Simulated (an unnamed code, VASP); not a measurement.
## NiS in two plane-wave programs

Aim: how closely do two programs agree when they are given the same cell, functional and k mesh? The cell is taken from a series of VASP runs on this material, whose earlier steps may have relaxed, scaled or displaced it; both programs get it as it stands.

Main program and level: unnamed code; plane waves, with VASP 6.6.1 beside it; band structure at PBE0.

## 1. The starting structure

Symmetry: P6_3/mmc, No. 194, hexagonal system. The conventional cell has a = 3.439 Å, b = 3.439 Å, c = 5.351 Å, α = 90.00°, β = 90.00°, γ = 120.00°. Nearest to Ni lie 6 S at 2.39 Å and 2 Ni at 2.68 Å. Nearest to S lie 6 Ni at 2.39 Å. Farther neighbours and most contacts between anions are not listed.

As a file:

```xyz
4
Lattice="3.4395 0.0000 0.0000 -1.7197 2.9787 0.0000 0.0000 0.0000 5.3514" Properties=species:S:1:pos:R:3 pbc="T T T"
Ni    0.0000    0.0000    2.6757
Ni    0.0000    0.0000    0.0000
S     1.7198    0.9929    4.0136
S     0.0000    1.9858    1.3378
```

## 2. VASP: band structure, PBE0

With cell and atoms fixed, the geometry can't cause a difference; cores, projectors, grids and the points listed under the comparison can.

Lines of VASP's logs that name or quote its potential files are left out.

The run reads the wave functions of an earlier VASP run, which isn't shown here.

INCAR reads:

```
SYSTEM = NiS
PREC = Accurate
ENCUT = 350
EDIFF = 1E-06
NELM = 100
ISMEAR = 0
SIGMA = 0.03
LREAL = .FALSE.
ALGO = Normal
LHFCALC = .TRUE.
AEXX = 0.25
GGA = PE
LASPH = .TRUE.
NBANDS = 24
ISPIN = 2
MAGMOM = 1 -1 0 0
LMAXMIX = 4
PRECFOCK = Fast
HFRCUT = -1
LORBIT = 11
LWAVE = .FALSE.
LCHARG = .FALSE.
KPAR = 4
```

POSCAR reads:

```
NiS
1.0
    3.4395000000      0.0000000000      0.0000000000
   -1.7197500000      2.9786943763      0.0000000000
    0.0000000000      0.0000000000      5.3514000000
Ni S
2 2
Direct
    0.0000000000      0.0000000000      0.5000000000
    0.0000000000      0.0000000000      0.0000000000
    0.6666666667      0.3333333333      0.7500000000
    0.3333333333      0.6666666667      0.2500000000
```

KPOINTS reads:

```
Automatic mesh
0
Gamma
5 5 3
0 0 0
```

KPOINTS_OPT reads:

```
Line mode
10
Line-mode
Reciprocal
  0.00000000   0.00000000   0.00000000 GAMMA
  0.50000000   0.00000000   0.00000000 M

  0.50000000   0.00000000   0.00000000 M
  0.33333333   0.33333333   0.00000000 K

  0.33333333   0.33333333   0.00000000 K
  0.00000000   0.00000000   0.00000000 GAMMA

  0.00000000   0.00000000   0.00000000 GAMMA
  0.00000000   0.00000000   0.50000000 A

  0.00000000   0.00000000   0.50000000 A
  0.50000000   0.00000000   0.50000000 L

  0.50000000   0.00000000   0.50000000 L
  0.33333333   0.33333333   0.50000000 H

  0.33333333   0.33333333   0.50000000 H
  0.00000000   0.00000000   0.50000000 A

  0.50000000   0.00000000   0.50000000 L
  0.50000000   0.00000000   0.00000000 M

  0.33333333   0.33333333   0.00000000 K
  0.33333333   0.33333333   0.50000000 H
```

The projector-augmented-wave data sets are Ni and S (PBE family, release 64).

Started as:

```
$ mpirun -np 4 vasp_std
```

Numbers of over 12 decimals in the logs are rounded to 6 here.

The program printed:

```text
[banner, memory and clock lines left out]
running    4 mpi-ranks, on    1 nodes
 distrk:  each k-point on    1 cores,    4 groups
 distr:  one band on    1 cores,    1 groups

 POSCAR found type information on POSCAR NiS
 POSCAR found :  2 types and       4 ions
 LDA part: xc-table for (Slater+PW92), standard interpolation
 found WAVECAR, reading the header
 POSCAR, INCAR and KPOINTS ok, starting setup
 FFT: planning ... GRIDC
 FFT: planning ... GRID_SOFT
 FFT: planning ... GRID
 HFRCUT set to (new)   9.938491
 reading WAVECAR
 the WAVECAR file was read successfully
 initial charge from wavefunction
 entering main loop
       N       E                     dE             d eps       ncg     rms          rms(c)
DAV:   1    -0.261824126964E+02   -0.26182E+02   -0.10708E+00  1296   0.283E+01    0.377E+00
DAV:   2    -0.261599751908E+02    0.22438E-01   -0.10634E+00  1136   0.234E+01    0.221E+00
DAV:   3    -0.261552074615E+02    0.47677E-02   -0.20593E-01  1152   0.101E+01    0.103E+00
DAV:   4    -0.261667842289E+02   -0.11577E-01   -0.30686E-02  1304   0.162E+00    0.800E-01
DAV:   5    -0.261743369423E+02   -0.75527E-02   -0.10805E-02  1048   0.279E+00    0.799E-01
DAV:   6    -0.262093072050E+02   -0.34970E-01   -0.10413E-02  1280   0.379E+00    0.127E+00
DAV:   7    -0.263326099770E+02   -0.12330E+00   -0.39445E-02  1184   0.715E+00    0.221E+00
DAV:   8    -0.267216450434E+02   -0.38904E+00   -0.12699E-01  1152   0.124E+01    0.468E+00
DAV:   9    -0.277947235849E+02   -0.10731E+01   -0.43663E-01  1128   0.251E+01    0.471E+00
DAV:  10    -0.282838774819E+02   -0.48915E+00   -0.61219E-01  1400   0.225E+01    0.461E+00
DAV:  11    -0.283952083550E+02   -0.11133E+00   -0.41385E-01  1488   0.103E+01    0.372E+00
DAV:  12    -0.284096480028E+02   -0.14440E-01   -0.74090E-02  1480   0.339E+00    0.260E+00
DAV:  13    -0.284084390507E+02    0.12090E-02   -0.81825E-03  1432   0.118E+00    0.166E+00
DAV:  14    -0.284072860228E+02    0.11530E-02   -0.20707E-03  1408   0.436E-01    0.100E+00
DAV:  15    -0.284067709463E+02    0.51508E-03   -0.30933E-04  1160   0.164E-01    0.584E-01
DAV:  16    -0.284065783417E+02    0.19260E-03   -0.72082E-05  1200   0.108E-01    0.330E-01
DAV:  17    -0.284065111157E+02    0.67226E-04   -0.22632E-05  1264   0.475E-02    0.188E-01
DAV:  18    -0.284064894423E+02    0.21673E-04   -0.85386E-06  1240   0.296E-02    0.107E-01
DAV:  19    -0.284064826936E+02    0.67487E-05   -0.23956E-06   888   0.196E-02    0.610E-02
DAV:  20    -0.284064806874E+02    0.20062E-05   -0.16148E-06   768   0.129E-02    0.353E-02
DAV:  21    -0.284064801915E+02    0.49588E-06   -0.48163E-07   664   0.770E-03
   1 F= -.28406480E+02 E0= -.28406480E+02  d E =-.163569E-25  mag=    -0.0000
 Start KPOINTS_OPT (optional k-point list driver)
k-point batch [1-10\90]
       N       E                     dE             ncg
DAV:   1     0.307299968419E+04   -0.16112E+04      976
DAV:   2     0.784483883012E+03   -0.22885E+04      984
DAV:   3     0.588162979189E+03   -0.19632E+03     1184
DAV:   4     0.580559029735E+03   -0.76039E+01     1200
DAV:   5     0.580376002745E+03   -0.18303E+00     1264
DAV:   6     0.580368538633E+03   -0.74641E-02     1312
DAV:   7     0.580368277882E+03   -0.26075E-03     1240
DAV:   8     0.580368267269E+03   -0.10613E-04      952
DAV:   9     0.580368266741E+03   -0.52784E-06      832
[...]
k-point batch [81-90\90]
       N       E                     dE             ncg
DAV:   1     0.285189356477E+04   -0.76913E+04      968
DAV:   2     0.663999833485E+03   -0.21879E+04     1032
DAV:   3     0.494223419570E+03   -0.16978E+03     1168
DAV:   4     0.488749734676E+03   -0.54737E+01     1168
DAV:   5     0.488615028747E+03   -0.13471E+00     1272
DAV:   6     0.488609652604E+03   -0.53761E-02     1416
DAV:   7     0.488609505012E+03   -0.14759E-03     1304
DAV:   8     0.488609500722E+03   -0.42906E-05      896
DAV:   9     0.488609500524E+03   -0.19768E-06      808
```

From OUTCAR (step 2):

```text
ion  position               nearest neighbor table
   1  0.000  0.000  0.500-   3 2.39   4 2.39   4 2.39   3 2.39   3 2.39   4 2.39   2 2.68   2 2.68

  LATTYP: Found a hexagonal cell.
 ALAT       =     3.4395000000
 C/A-ratio  =     1.5558656782

 Subroutine GETGRP returns: Found 24 space group operations
 (whereof 12 operations were pure point group operations)

The static configuration has the point symmetry D_3d.
 The point group associated with its full space group is D_6h.

 Found     10 irreducible k-points:

   k-points           NKPTS =     10   k-points in BZ     NKDIM =     75   number of bands    NBANDS=     24

   dimension x,y,z NGX =    24 NGY =   24 NGZ =   36
   dimension x,y,z NGXF=    48 NGYF=   48 NGZF=   72

   ENCUT  =  350.0 eV  25.72 Ry    5.07 a.u.   5.25  5.25  8.16*2*pi/ulx,y,z

   NELECT =      32.0000    total number of electrons

 k-points in reciprocal lattice and weights: Automatic mesh
   0.00000000  0.00000000  0.00000000       0.013
   0.20000000 -0.00000000  0.00000000       0.080
   0.40000000 -0.00000000  0.00000000       0.080
   0.20000000  0.20000000  0.00000000       0.080
   0.40000000  0.20000000  0.00000000       0.080
   0.00000000  0.00000000  0.33333333       0.027
   0.20000000 -0.00000000  0.33333333       0.160
   0.40000000 -0.00000000  0.33333333       0.160
   0.20000000  0.20000000  0.33333333       0.160
   0.40000000  0.20000000  0.33333333       0.160

  exchange ACFDT corr.  =         0.00000000  see jH, gK, PRB 81, 115126

 average (electrostatic) potential at core
       1 -77.1043       2 -77.1043       3 -79.3525       4 -79.3525

 E-fermi :   7.2552

 spin component 1
 k-point     1 :       0.0000    0.0000    0.0000
  band No.  band energies     occupation
    ...
     12       5.3117      1.00000
     13       5.3117      1.00000
     14       6.2548      1.00000
     15       6.2549      1.00000
     16       7.0065      1.00000
     17      11.0410      0.00000
     18      11.0410      0.00000
     19      12.9638      0.00000
     20      13.7728      0.00000
     21      16.2985      0.00000
    ...

 k-point     2 :       0.2000   -0.0000    0.0000
  band No.  band energies     occupation
    ...
     12       4.4843      1.00000
     13       4.8657      1.00000
     14       5.0011      1.00000
     15       5.8468      1.00000
     16       6.9393      1.00000
     17      10.6562      0.00000
     18      11.0913      0.00000
     19      14.2818      0.00000
     20      15.4408      0.00000
     21      16.2105      0.00000
    ...

 k-point     3 :       0.4000   -0.0000    0.0000
  band No.  band energies     occupation
    ...
     12       3.6861      1.00000
     13       4.1431      1.00000
     14       4.4157      1.00000
     15       5.4773      1.00000
     16       5.9737      1.00000
     17      10.6334      0.00000
     18      11.3593      0.00000
     19      13.7216      0.00000
     20      14.2931      0.00000
     21      14.4342      0.00000
    ...

 k-point     4 :       0.2000    0.2000    0.0000
  band No.  band energies     occupation
    ...
     12       3.9248      1.00000
     13       4.4794      1.00000
     14       4.7218      1.00000
     15       4.7512      1.00000
     16       6.7100      1.00000
     17      10.1682      0.00000
     18      11.0634      0.00000
     19      13.5794      0.00000
     20      15.7818      0.00000
     21      16.6582      0.00000
    ...

 k-point     5 :       0.4000    0.2000    0.0000
  band No.  band energies     occupation
    ...
     12       3.7663      1.00000
     13       3.7974      1.00000
     14       4.2841      1.00000
     15       5.1207      1.00000
     16       5.7265      1.00000
     17      10.2715      0.00000
     18      10.4078      0.00000
     19      12.3978      0.00000
     20      15.6486      0.00000
     21      16.5780      0.00000
    ...

 k-point     6 :       0.0000    0.0000    0.3333
  band No.  band energies     occupation
    ...
     12       4.6940      1.00000
     13       4.6940      1.00000
     14       5.2996      1.00000
     15       7.0381      1.00000
     16       7.0381      1.00000
     17      11.0155      0.00000
     18      11.0156      0.00000
     19      13.7846      0.00000
     20      14.8270      0.00000
     21      16.4180      0.00000
    ...

  energy-cutoff  :      350.00
  volume of cell :       54.83
      direct lattice vectors                 reciprocal lattice vectors
     3.439500000  0.000000000  0.000000000     0.290739933  0.167858779  0.000000000
    -1.719750000  2.978694376  0.000000000     0.000000000  0.335717557  0.000000000
     0.000000000  0.000000000  5.351400000     0.000000000  0.000000000  0.186866988

 POSITION                                       TOTAL-FORCE (eV/Angst)
 -----------------------------------------------------------------------------------
      0.00000      0.00000      2.67570         0.000000     -0.000000      0.000000
      0.00000      0.00000      0.00000         0.000000     -0.000000      0.000000
      1.71975      0.99290      4.01355         0.000000      0.000000      0.000000
     -0.00000      1.98580      1.33785        -0.000000     -0.000000      0.000000
 -----------------------------------------------------------------------------------
    total drift:                               -0.000000     -0.000000     -0.000000

  FREE ENERGIE OF THE ION-ELECTRON SYSTEM (eV)
  ---------------------------------------------------
  free  energy   TOTEN  =       -28.4064801915 eV

  energy  without entropy=      -28.4064801915  energy(sigma->0) =      -28.40648019

 total charge
# of ion       s       p       d       tot
------------------------------------------
    1        0.373   0.469   8.237   9.079
    2        0.373   0.469   8.237   9.079
    3        1.319   2.453   0.000   3.772
    4        1.319   2.453   0.000   3.772
--------------------------------------------------
tot          3.383   5.846  16.474  25.703

 magnetization (x)
# of ion       s       p       d       tot
------------------------------------------
    1       -0.012  -0.026   1.404   1.366
    2        0.012   0.026  -1.404  -1.366
    3        0.000   0.000   0.000   0.000
    4        0.000   0.000   0.000   0.000
--------------------------------------------------
tot          0.000   0.000  -0.000  -0.000

[... 1 further part left out ...]
```

The magnetic state follows from one typed start and may not be the lowest.

(Continued in part 2 of 2.)

[Lines on the potential files, build, host, timing and source positions are cut from VASP's logs without a mark.]

[Logs are printed without paths, hosts, clocks, repeated set-up lines and the standing remarks that a program may print on its own settings, such as how far it seeks lower states.]

[Hosts, paths, dates, database ids (printed as entryN), source tags and the programs' standing remarks are cut or masked in the printed files.]
